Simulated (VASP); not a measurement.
# Si (Fmmm) in VASP: single point with PBEsol

Aim: the single point of Si with PBEsol.

Program: VASP 6.6.1. These are calculated values, not measurements. Logs are shortened: lines on timing, memory, paths and dates and some standing lists are left out, and cuts for length are marked.

## (1) The cell of the first run

The structure is orthorhombic, space group Fmmm (No. 69). The conventional cell has a = 3.412 Å, b = 5.415 Å, c = 8.541 Å, α = 90.00°, β = 90.00°, γ = 90.00°. Si (site symmetry m2m) has 3 Si at 1.86 to 1.96 Å within 2.5 Å.

## (2) Single point, PBEsol (C replaced by Si, lengths x 1.276, strained)

Input file INCAR:

```
PREC     = Accurate       # precision mode
ENCUT    = 520            # plane-wave cutoff, eV
EDIFF    = 1E-6           # SCF threshold, eV
ISMEAR   = 0              # smearing method
SIGMA    = 0.1            # smearing width, eV
LREAL    = F              # projectors in reciprocal space
LASPH    = T              # aspherical terms in the spheres
NELM     = 100            # most SCF steps
ALGO     = Normal         # electronic algorithm
ISIF     = 2              # what is computed and relaxed
LWAVE    = F              # write WAVECAR
LCHARG   = F              # write CHGCAR
GGA      = PS             # functional
NBANDS   = 11             # bands
```

Input file KPOINTS:

```
Automatic mesh
0
Gamma
  16 16 16
```

Input file POSCAR:

```
Si
1.0
    0.0000000000      2.7077196971      4.2706695932
    1.7058978516      0.0000000000      4.2706695932
    1.7058978516      2.7077196971      0.0000000000
Si
2
Direct
    0.1807743724      0.8192256276      0.1807743724
    0.8192256276      0.1807743724      0.8192256276
```

Potentials or basis: VASP PAW PBE potentials, release 64 (Si).

The run is started by

```
cat potpaw_PBE.64/Si/POTCAR > POTCAR
mpirun -np 1 vasp_std > vasp.out
```

OUTCAR:

```text
PREC = Accurate
   ENCUT = 520
   EDIFF = 1E-6
   ISMEAR = 0
   LREAL = F
   LASPH = T
   NELM = 100
   ISIF = 2
   GGA = PS

 ion  position               nearest neighbor table
   1  0.181  0.819  0.181-   2 1.86   2 1.86   2 1.96
   2  0.819  0.181  0.819-   1 1.86   1 1.86   1 1.96

  LATTYP: Found a face centered orthorhombic cell.
 ALAT       =     3.4117957032
 B/A-ratio  =     1.5872695394
 C/A-ratio  =     2.5034732233

  Lattice vectors:

 A1 = (   0.0000000000,   2.7077196971,   4.2706695932)
 A2 = (   1.7058978516,   0.0000000000,   4.2706695932)
 A3 = (   1.7058978516,   2.7077196971,   0.0000000000)

Analysis of symmetry for initial positions (statically):
=====================================================================
 Subroutine PRICEL returns:
 Original cell was already a primitive cell.

 Routine SETGRP: Setting up the symmetry group for a
 face centered orthorhombic supercell.

 Subroutine GETGRP returns: Found  8 space group operations
 (whereof  8 operations were pure point group operations)
 out of a pool of  8 trial point group operations.

The static configuration has the point symmetry D_2h.

Analysis of symmetry for dynamics (positions and initial velocities):
=====================================================================
 Subroutine PRICEL returns:
 Original cell was already a primitive cell.

 Routine SETGRP: Setting up the symmetry group for a
 face centered orthorhombic supercell.

 Subroutine GETGRP returns: Found  8 space group operations
 (whereof  8 operations were pure point group operations)
 out of a pool of  8 trial point group operations.

The dynamic configuration has the point symmetry D_2h.

 Subroutine INISYM returns: Found  8 space group operations
 (whereof  8 operations are pure point group operations),
 and found     1 'primitive' translations

----------------------------------------------------------------------------------------

                                     Primitive cell

  volume of cell :      39.4532

  direct lattice vectors                    reciprocal lattice vectors
     0.000000000  2.707719697  4.270669593    -0.293100785  0.184657223  0.117077659
     1.705897852  0.000000000  4.270669593     0.293100785 -0.184657223  0.117077659
     1.705897852  2.707719697  0.000000000     0.293100785  0.184657223 -0.117077659

  length of vectors
     5.056714816  4.598772255  3.200286462     0.365668619  0.365668619  0.365668619

  position of ions in fractional coordinates (direct lattice)
     0.180774372  0.819225628  0.180774372
     0.819225628  0.180774372  0.819225628

  ion indices of the primitive-cell ions
   primitive index   ion index
                 1           1
                 2           2

----------------------------------------------------------------------------------------

 KPOINTS: Automatic mesh

Automatic generation of k-mesh.
 Grid dimensions read from file:
 generate k-points for:   16   16   16

 Generating k-lattice:

  Cartesian coordinates                     Fractional coordinates (reciprocal lattice)
    -0.018318799  0.011541076  0.007317354     0.062500000  0.000000000  0.000000000
     0.018318799 -0.011541076  0.007317354     0.000000000  0.062500000  0.000000000
     0.018318799  0.011541076 -0.007317354     0.000000000  0.000000000  0.062500000

  Length of vectors
     0.022854289  0.022854289  0.022854289

  Shift w.r.t. Gamma in fractional coordinates (k-lattice)
     0.000000000  0.000000000  0.000000000

 Subroutine IBZKPT returns following result:
 ===========================================

 Found    621 irreducible k-points:

 Following reciprocal coordinates:
            Coordinates               Weight
  0.000000  0.000000  0.000000      1.000000
  0.062500  0.000000  0.000000      8.000000
  0.125000  0.000000  0.000000      8.000000
  0.187500  0.000000  0.000000      8.000000
  0.250000  0.000000  0.000000      8.000000
  0.312500  0.000000  0.000000      8.000000
[... 16 lines left out ...]
 -0.125000  0.062500  0.000000      8.000000
 -0.062500  0.062500  0.000000      4.000000
 [... further k-points ...]
   k-points           NKPTS =    621   k-points in BZ     NKDIM =    621   number of bands    NBANDS=     11
   number of dos      NEDOS =    301   number of ions     NIONS =      2
   total plane-waves  NPLWV =  34560
   dimension x,y,z NGX =    40 NGY =   36 NGZ =   24
   dimension x,y,z NGXF=    80 NGYF=   72 NGZF=   48
   ions per type =               2
   NGX,Y,Z   is equivalent  to a cutoff of  13.15, 13.01, 12.47 a.u.
   NGXF,Y,Z  is equivalent  to a cutoff of  26.30, 26.03, 24.93 a.u.
 SYSTEM =  unknown system
   PREC   = accura    normal or accurate (medium, high low for compatibility)
   ISTART =      0    job   : 0-new  1-cont  2-samecut
   ICHARG =      2    charge: 1-file 2-atom 10-const
   ISPIN  =      1    spin polarized calculation?
   LNONCOLLINEAR =      F non collinear calculations
   LSORBIT =      F    spin-orbit coupling
   LASPH  =      T    aspherical Exc in radial PAW
   ENCUT  =  520.0 eV  38.22 Ry    6.18 a.u.   9.40  8.55  5.95*2*pi/ulx,y,z
   NELM   =    100;   NELMIN=  2; NELMDL= -5     # of ELM steps
   EDIFF  = 0.1E-05   stopping-criterion for ELM
   LREAL  =      F    real-space projection
   EDIFFG = 0.1E-04   stopping-criterion for IOM
   NSW    =      0    number of steps for IOM
   IBRION =     -1    ionic relax: 0-MD 1-quasi-New 2-CG
   NFREE  =      0    steps in history (QN), initial steepest desc. (CG)
   ISIF   =      2    stress and relaxation
   ISYM   =      2    0-nonsym 1-usesym 2-fastsym
   POTIM  = 0.5000    time-step for ionic-motion
   TEBEG  =    0.0;   TEEND  =   0.0 temperature during run
   PSTRESS=    0.0 pullay stress
   NELECT =       8.0000    total number of electrons
   NUPDOWN=      -1.0000    fix difference up-down
   EMIN   =  10.00;   EMAX   =-10.00  energy-range for DOS
   EFERMI =   0.00;   METHOD = LEGACY
   ISMEAR =     0;   SIGMA  =   0.10  broadening in eV -4-tet -1-fermi 0-gaus
   EFERMI_NEDOS =   21; number of points for ismear=-14 and -15
   IALGO  =     38    algorithm
   IMIX   =      4    mixing-type and parameters
     AMIX     =   0.40;   BMIX     =  1.00
     AMIX_MAG =   1.60;   BMIX_MAG =  1.00
  volume/ion in A,a.u.               =      19.73       133.12
  Fermi-wavevector in a.u.,A,eV,Ry     =   0.961783  1.817507 12.585760  0.925027
  Thomas-Fermi vector in A             =   2.091185
   LORBIT       =      0    0 simple, 1 ext, 2 COOP (PROOUT), +10 PAW based schemes
   GGA     = PS    functional components
   LHFCALC =     F    Hartree Fock is set to
   AEXX    =    0.0000 exact exchange contribution
   IVDW    =     0    specifies the selected vdW correction
   LEPSILON=     F    determine dielectric tensor
   LRPA    =     F    only Hartree local field effects (RPA)
 non-spin polarized calculation
 Gauss-broadening in eV      SIGMA  =   0.10
  energy-cutoff  :      520.00
  volume of cell :       39.45
 maximum number of plane-waves:      1082
 NGX is ok and might be reduce to    40
   NGX = 19   NGY = 17   NGZ = 11

 number of electron       8.0000000 magnetization

 Free energy of the ion-electron system (eV)
  ---------------------------------------------------
  ext. energy  EPLUGINS =         0.00000000
  ---------------------------------------------------
  free energy    TOTEN  =        -5.77633538 eV

  energy without entropy =       -5.77472692  energy(sigma->0) =       -5.77553115

 E-fermi :   5.5558     XC(G=0):  -9.0696

 val. band max:        5.5476749931   @ k =  -0.4375   0.0625   0.0000
 cond. band min:       5.5741295080   @ k =   0.1250  -0.3750   0.0625
 fundamental gap:      0.0264545149
 Fermi energy:         5.5557510469

 k-point     1 :       0.0000    0.0000    0.0000
  band No.  band energies     occupation
      1      -8.2380      2.00000
      2       1.6493      2.00000
      3       3.9763      2.00000
      4       5.7852      0.00117
      5       6.9565      0.00000
      6       8.6903      0.00000
      7       9.3029      0.00000
      8      13.1726      0.00000
      9      14.5755      0.00000
     10      15.6351      0.00000
     11      16.1088      0.00000

 k-point     2 :       0.0625    0.0000    0.0000
  band No.  band energies     occupation
      1      -8.1712      2.00000
      2       1.6864      2.00000
      3       3.7160      2.00000
      4       5.4924      1.62972
      5       7.0631      0.00000
      6       8.8470      0.00000
      7       9.4487      0.00000
      8      13.3591      0.00000
      9      13.5851      0.00000
     10      16.0740      0.00000
     11      16.4341      0.00000

 k-point     3 :       0.1250    0.0000    0.0000
  band No.  band energies     occupation
      1      -7.9715      2.00000
      2       1.8007      2.00000
      3       2.9666      2.00000
      4       4.9466      2.00000
      5       7.3783      0.00000
      6       8.8593      0.00000
      7      10.0433      0.00000
      8      12.1322      0.00000
      9      13.9658      0.00000
     10      15.5783      0.00000
     11      17.2989      0.00000
[... 267 lines left out ...]
 k-point    23 :      -0.1250    0.0625    0.0000
  band No.  band energies     occupation
      1      -7.6533      2.00000
      2       1.8921      2.00000
      3       2.1652      2.00000
      4       4.4537      2.00000
      5       7.5748      0.00000
      6       8.6251      0.00000
      7      10.6121      0.00000
      8      10.9619      0.00000
      9      14.8800      0.00000
     10      14.9656      0.00000
     11      17.9055      0.00000

 k-point    24 :      -0.0625    0.0625    0.0000
  band No.  band energies     occupation
      1      -7.9780      2.00000
      2       1.8894      2.00000
      3       2.9701      2.00000
      4       4.9475      2.00000
      5       7.2169      0.00000
      6       8.8579      0.00000
      7      10.0464      0.00000
      8      12.1013      0.00000
      9      13.9747      0.00000
     10      15.5610      0.00000
     11      17.3071      0.00000

 [... further k-points ...]

------------------------ aborting loop because EDIFF is reached ----------------------------------------

  FORCE on cell =-STRESS in cart. coord.  units (eV):
  Direction    XX          YY          ZZ          XY          YZ          ZX
  --------------------------------------------------------------------------------------
  -------------------------------------------------------------------------------------
  Total       32.4396808     23.0939693     -0.3522379      0.0000000      0.0000000      0.0000000
  in kB     1317.3599595    937.8350763    -14.3042135      0.0000000      0.0000000      0.0000000
  external PRESSURE =     746.9636074 kB  Pullay stress =       0.0000000 kB

 VOLUME and BASIS-vectors are now :
 -----------------------------------------------------------------------------
  energy-cutoff  :      520.00
  volume of cell :       39.45
      direct lattice vectors                 reciprocal lattice vectors
     0.000000000  2.707719697  4.270669593    -0.293100785  0.184657223  0.117077659
     1.705897852  0.000000000  4.270669593     0.293100785 -0.184657223  0.117077659
     1.705897852  2.707719697  0.000000000     0.293100785  0.184657223 -0.117077659

 POSITION                                       TOTAL-FORCE (eV/Angst)
 -----------------------------------------------------------------------------------
      1.70590      0.97897      4.27067         0.000000     -2.385203      0.000000
      1.70590      4.43647      4.27067         0.000000      2.385203      0.000000
 -----------------------------------------------------------------------------------
    total drift:                               -0.000000     -0.000000      0.000000

  FREE ENERGIE OF THE ION-ELECTRON SYSTEM (eV)
  ---------------------------------------------------
  free  energy   TOTEN  =        -5.7763353762 eV

  energy  without entropy=       -5.7747269161  energy(sigma->0) =       -5.77553115
```

Run time: 8.3 min. Hardware: 1 thread of Intel Xeon 8259CL, shared host; peak memory 0.33 GiB.

What came out:

| Item | Value |
| --- | --- |
| Free energy | -5.7763 eV |
| Pressure | 74.7 GPa |
| Largest force | 2.385 eV/Å |
| Band gap on the k mesh | zero (bands 4 and 5 overlap by 0.34 eV) |

Forces on the atoms (eV/Å):
```
Si   0.000 -2.385  0.000
Si   0.000  2.385  0.000
```

Levels at points of the mesh, in eV from the Fermi level:
```
           k point  band 1  band 2  band 3  band 4  band 5  band 6  band 7  band 8  band 9
(0.00, 0.00, 0.00)  -13.79   -3.91   -1.58    0.23    1.40    3.13    3.75    7.62    9.02
(0.50, 0.00, 0.00)  -10.19   -9.00   -2.24   -1.51   -0.08    1.88    7.13    7.93    8.25
(0.50, 0.50, 0.00)  -13.61   -5.56   -1.64    0.22    3.03    3.70    7.37    7.48    8.27
(0.50, 0.00, 0.50)   -9.88   -8.32   -3.94   -0.52    0.72    1.72    5.62    6.09    6.96
(0.00, 0.50, 0.50)   -9.71   -8.17   -4.03   -1.90    0.30    0.48    7.21    9.00   10.89
```

Caveat: the cell differs from its parent crystal (C replaced by Si, lengths x 1.276, strained); the cell stands under pressure; semilocal functionals underestimate gaps, so a narrow gap can read as zero; the PAW data sets were made with another functional, which shifts forces and pressure a little.
